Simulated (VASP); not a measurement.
# TaW (Cmmm) in VASP: relaxation of cell and atoms with r2SCAN

Aim: the relaxation of cell and atoms of TaW with r2SCAN.

All numbers are computed with VASP 6.6.1; they aren't measurements. Logs are shortened: lines on timing, memory, paths and dates and some standing lists are left out, and cuts for length are marked.

### Step 1. The cell of the first run

It takes space group Cmmm (No. 65, orthorhombic). Conventional cell: a = 3.228 Å, b = 4.614 Å, c = 4.521 Å, α = 90.00°, β = 90.00°, γ = 90.00°. Within 3.7 Å of Ta (site symmetry mmm) lie 8 W at 2.78 to 3.23 Å and 6 Ta at 2.82 to 3.23 Å. W (site symmetry mmm) has 8 Ta at 2.78 to 3.23 Å and 6 W at 2.82 to 3.23 Å within 3.7 Å.

### Step 2. Relaxation of cell and atoms, r2SCAN

POSCAR reads:

```
TaW
1.0
    1.6141290000     -2.3070250000      0.0000000000
    1.6141290000      2.3070250000      0.0000000000
    0.0000000000      0.0000000000      4.5213980000
Ta W
1 1
Direct
    0.0000000000      0.0000000000      0.0000000000
    0.5000000000      0.5000000000      0.5000000000
```

INCAR.step1 reads:

```
ALGO = Normal
EDIFF = 1E-4
ENCUT = 600
GGA = PE
ISMEAR = 0
LASPH = T
LCHARG = F
LREAL = F
LWAVE = T
NELM = 60
PREC = Accurate
SIGMA = 0.05
```

INCAR.step2 reads:

```
ALGO = Normal
EDIFF = 1E-7
EDIFFG = -0.03
ENCUT = 600
IBRION = 2
ISIF = 3
ISMEAR = 0
ISTART = 1
LASPH = T
LCHARG = F
LMIXTAU = T
LREAL = F
LWAVE = F
METAGGA = R2SCAN
NELM = 60
NSW = 80
PREC = Accurate
SIGMA = 0.05
```

KPOINTS reads:

```
k-points
0
Gamma
  8 8 5
```

Potentials or basis: VASP PAW PBE potentials, release 64 (Ta_pv, W_sv).

Launch:

```sh
cat potpaw_PBE.64/Ta_pv/POTCAR potpaw_PBE.64/W_sv/POTCAR > POTCAR
cp INCAR.step1 INCAR
mpirun -np 1 vasp_std > vasp.out
cp INCAR.step2 INCAR
mpirun -np 1 vasp_std > vasp.out
```

OUTCAR:

```text
EDIFF = 1E-7
   EDIFFG = -0.03
   ENCUT = 600
   IBRION = 2
   ISIF = 3
   ISMEAR = 0
   ISTART = 1
   LASPH = T
   LREAL = F
   METAGGA = R2SCAN
   NELM = 60
   NSW = 80
   PREC = Accurate

 ion  position               nearest neighbor table
   1  0.000  0.000  0.000-   2 2.78   2 2.78   2 2.78   2 2.78   2 3.23   2 3.23   2 3.23   2 3.23

   2  0.500  0.500  0.500-   1 2.78   1 2.78   1 2.78   1 2.78   1 3.23   1 3.23   1 3.23   1 3.23

  LATTYP: Found a base centered orthorhombic cell.
 ALAT       =     3.2282580000
 B/A-ratio  =     1.4292692839
 C/A-ratio  =     1.4005689756

  Lattice vectors:

 A1 = (   1.6141290000,  -2.3070250000,   0.0000000000)
 A2 = (   1.6141290000,   2.3070250000,   0.0000000000)
 A3 = (   0.0000000000,   0.0000000000,   4.5213980000)

Analysis of symmetry for initial positions (statically):
=====================================================================
 Subroutine PRICEL returns:
 Original cell was already a primitive cell.

 Routine SETGRP: Setting up the symmetry group for a
 base centered orthorhombic supercell.

 Subroutine GETGRP returns: Found  8 space group operations
 (whereof  8 operations were pure point group operations)
 out of a pool of  8 trial point group operations.

The static configuration has the point symmetry D_2h.

Analysis of symmetry for dynamics (positions and initial velocities):
=====================================================================
 Subroutine PRICEL returns:
 Original cell was already a primitive cell.

 Routine SETGRP: Setting up the symmetry group for a
 base centered orthorhombic supercell.

 Subroutine GETGRP returns: Found  8 space group operations
 (whereof  8 operations were pure point group operations)
 out of a pool of  8 trial point group operations.

The dynamic configuration has the point symmetry D_2h.

 Subroutine INISYM returns: Found  8 space group operations
 (whereof  8 operations are pure point group operations),
 and found     1 'primitive' translations

----------------------------------------------------------------------------------------

                                     Primitive cell

  volume of cell :      33.6739

  direct lattice vectors                    reciprocal lattice vectors
     1.614129000 -2.307025000  0.000000000     0.309764585 -0.216729338  0.000000000
     1.614129000  2.307025000  0.000000000     0.309764585  0.216729338  0.000000000
     0.000000000  0.000000000  4.521398000     0.000000000  0.000000000  0.221170532

[... 96 lines left out ...]
   EMIN   =  10.00;   EMAX   =-10.00  energy-range for DOS
   EFERMI =   0.00;   METHOD = LEGACY
   ISMEAR =     0;   SIGMA  =   0.05  broadening in eV -4-tet -1-fermi 0-gaus
   EFERMI_NEDOS =   21; number of points for ismear=-14 and -15
   IALGO  =     38    algorithm
   IMIX   =      4    mixing-type and parameters
     AMIX     =   0.40;   BMIX     =  1.00
     AMIX_MAG =   1.60;   BMIX_MAG =  1.00
  volume/ion in A,a.u.               =      16.84       113.62
  Fermi-wavevector in a.u.,A,eV,Ry     =   1.482372  2.801276 29.897788  2.197425
  Thomas-Fermi vector in A             =   2.596166
   LORBIT       =      0    0 simple, 1 ext, 2 COOP (PROOUT), +10 PAW based schemes
   METAGGA = R2SCAN    functional components
   LHFCALC =     F    Hartree Fock is set to
   AEXX    =    0.0000 exact exchange contribution
   IVDW    =     0    specifies the selected vdW correction
   LEPSILON=     F    determine dielectric tensor
   LRPA    =     F    only Hartree local field effects (RPA)
 conjugate gradient relaxation of ions
 non-spin polarized calculation
 Gauss-broadening in eV      SIGMA  =   0.05
  energy-cutoff  :      600.00
  volume of cell :       33.67
 maximum number of plane-waves:      1144
 NGX is ok and might be reduce to    24
   NGX = 11   NGY = 11   NGZ = 19

--------------------------------------- Ionic step        1  -------------------------------------------

 number of electron      24.9999999 magnetization

 Free energy of the ion-electron system (eV)
  ---------------------------------------------------
  ext. energy  EPLUGINS =         0.00000000
  ---------------------------------------------------
  free energy    TOTEN  =      -100.05112232 eV

  energy without entropy =     -100.04975778  energy(sigma->0) =     -100.05044005

------------------------ aborting loop because EDIFF is reached ----------------------------------------

  FORCE on cell =-STRESS in cart. coord.  units (eV):
  Direction    XX          YY          ZZ          XY          YZ          ZX
  --------------------------------------------------------------------------------------
  -------------------------------------------------------------------------------------
  Total       -0.1630949      0.0686275      0.2358537      0.0000000      0.0000000      0.0000000
  in kB       -7.7599267      3.2652448     11.2217370      0.0000000      0.0000000      0.0000000
  external PRESSURE =       2.2423517 kB  Pullay stress =       0.0000000 kB
[... 131 lines left out ...]
--------------------------------------- Ionic step        5  -------------------------------------------

 number of electron      24.9999998 magnetization

 Free energy of the ion-electron system (eV)
  ---------------------------------------------------
  ext. energy  EPLUGINS =         0.00000000
  ---------------------------------------------------
  free energy    TOTEN  =      -100.05203319 eV

  energy without entropy =     -100.05093842  energy(sigma->0) =     -100.05148580

 E-fermi :   7.8835     XC(G=0): -14.3605

 val. band max:        7.8834737145   @ k =   0.1250   0.0000   0.2000
 cond. band min:       7.8845338111   @ k =   0.5000   0.5000   0.2000
 fundamental gap:      0.0010600967
 Fermi energy:         7.8834871948

 k-point     1 :       0.0000    0.0000    0.0000
  band No.  band energies     occupation
      1     -67.4673      2.00000
      2     -31.1613      2.00000
      3     -30.7117      2.00000
      4     -30.5399      2.00000
      5     -26.8550      2.00000
      6     -26.5062      2.00000
[... 433 lines left out ...]
      3     -31.0361      2.00000
      4     -30.6318      2.00000
      5     -26.9779      2.00000
      6     -26.8561      2.00000
[... 8 lines left out ...]
     15      10.6798      0.00000
     16      11.1872      0.00000

 [... further k-points ...]

------------------------ aborting loop because EDIFF is reached ----------------------------------------

  FORCE on cell =-STRESS in cart. coord.  units (eV):
  Direction    XX          YY          ZZ          XY          YZ          ZX
  --------------------------------------------------------------------------------------
  -------------------------------------------------------------------------------------
  Total        0.0050369      0.0383279     -0.0189678     -0.0000000      0.0000000      0.0000000
  in kB        0.2394496      1.8220885     -0.9017190     -0.0000000      0.0000000      0.0000000
  external PRESSURE =       0.3866064 kB  Pullay stress =       0.0000000 kB
[... 17 lines left out ...]
  FREE ENERGIE OF THE ION-ELECTRON SYSTEM (eV)
  ---------------------------------------------------
  free  energy   TOTEN  =      -100.0520331881 eV

  energy  without entropy=     -100.0509384171  energy(sigma->0) =     -100.05148580

 reached required accuracy - stopping structural energy minimisation
```

OUTCAR.step1:

```text
EDIFF = 1E-4
   ENCUT = 600
   GGA = PE
   ISMEAR = 0
   LASPH = T
[... 680 lines left out ...]
 -----------------------------------------------------------------------------------
      0.00000      0.00000      0.00000        -0.000000      0.000000      0.000000
      1.61413      0.00000      2.26070         0.000000      0.000000      0.000000
 -----------------------------------------------------------------------------------
    total drift:                                0.000000      0.000000     -0.000000

  FREE ENERGIE OF THE ION-ELECTRON SYSTEM (eV)
  ---------------------------------------------------
  free  energy   TOTEN  =       -24.8798387644 eV

  energy  without entropy=      -24.8783487021  energy(sigma->0) =      -24.87909373
```

Run time: 5.2 min. Hardware: 1 thread of Intel Xeon Platinum 8488C (Sapphire Rapids), shared host; peak memory 0.2 GiB.

Results:

```yaml
Free_energy: -100.0520 eV
Relaxed_volume: 16.85 Å³/atom
Relaxed_cell: a = 2.814 Å, b = 2.814 Å, c = 4.540 Å, α = 90.00°, β = 90.00°, γ = 110.34°
Space_group_after_relaxing_to_0.1_Å: Cmmm (No. 65)
Energy_gained_by_relaxing: 0.5 meV/atom
Ionic_steps: 5
Pressure_after_relaxing: 0.0 GPa
Band_gap_on_the_k_mesh: zero (an odd number of electrons rules out a gap without spin polarisation)
```

Step by step:
| step | energy change (eV) | largest force (eV/Å) | pressure (GPa) | volume (Å³) |
| --- | --- | --- | --- | --- |
| 1 | 0.0000 | 0.0000 | 0.22 | 33.67 |
| 2 | -0.0007 | 0.0000 | -0.64 | 33.79 |
| 3 | -0.0008 | 0.0000 | -0.42 | 33.76 |
| 4 | -0.0004 | 0.0000 | 0.95 | 33.59 |
| 5 | -0.0009 | 0.0000 | 0.04 | 33.70 |

Final structure:
```yaml
crystal:
  lattice:
    - [1.60705, -2.30947, 0.00000]
    - [1.60705, 2.30947, 0.00000]
    - [0.00000, 0.00000, 4.54029]
  atoms:
    - { symbol: Ta, position: [0.00000, 0.00000, 0.00000] }
    - { symbol: W, position: [0.50000, 0.50000, 0.50000] }
```

Caveat: the PAW data sets were made with another functional, which shifts forces and pressure a little; spin-orbit coupling is left out, which moves the levels of the heavy elements.
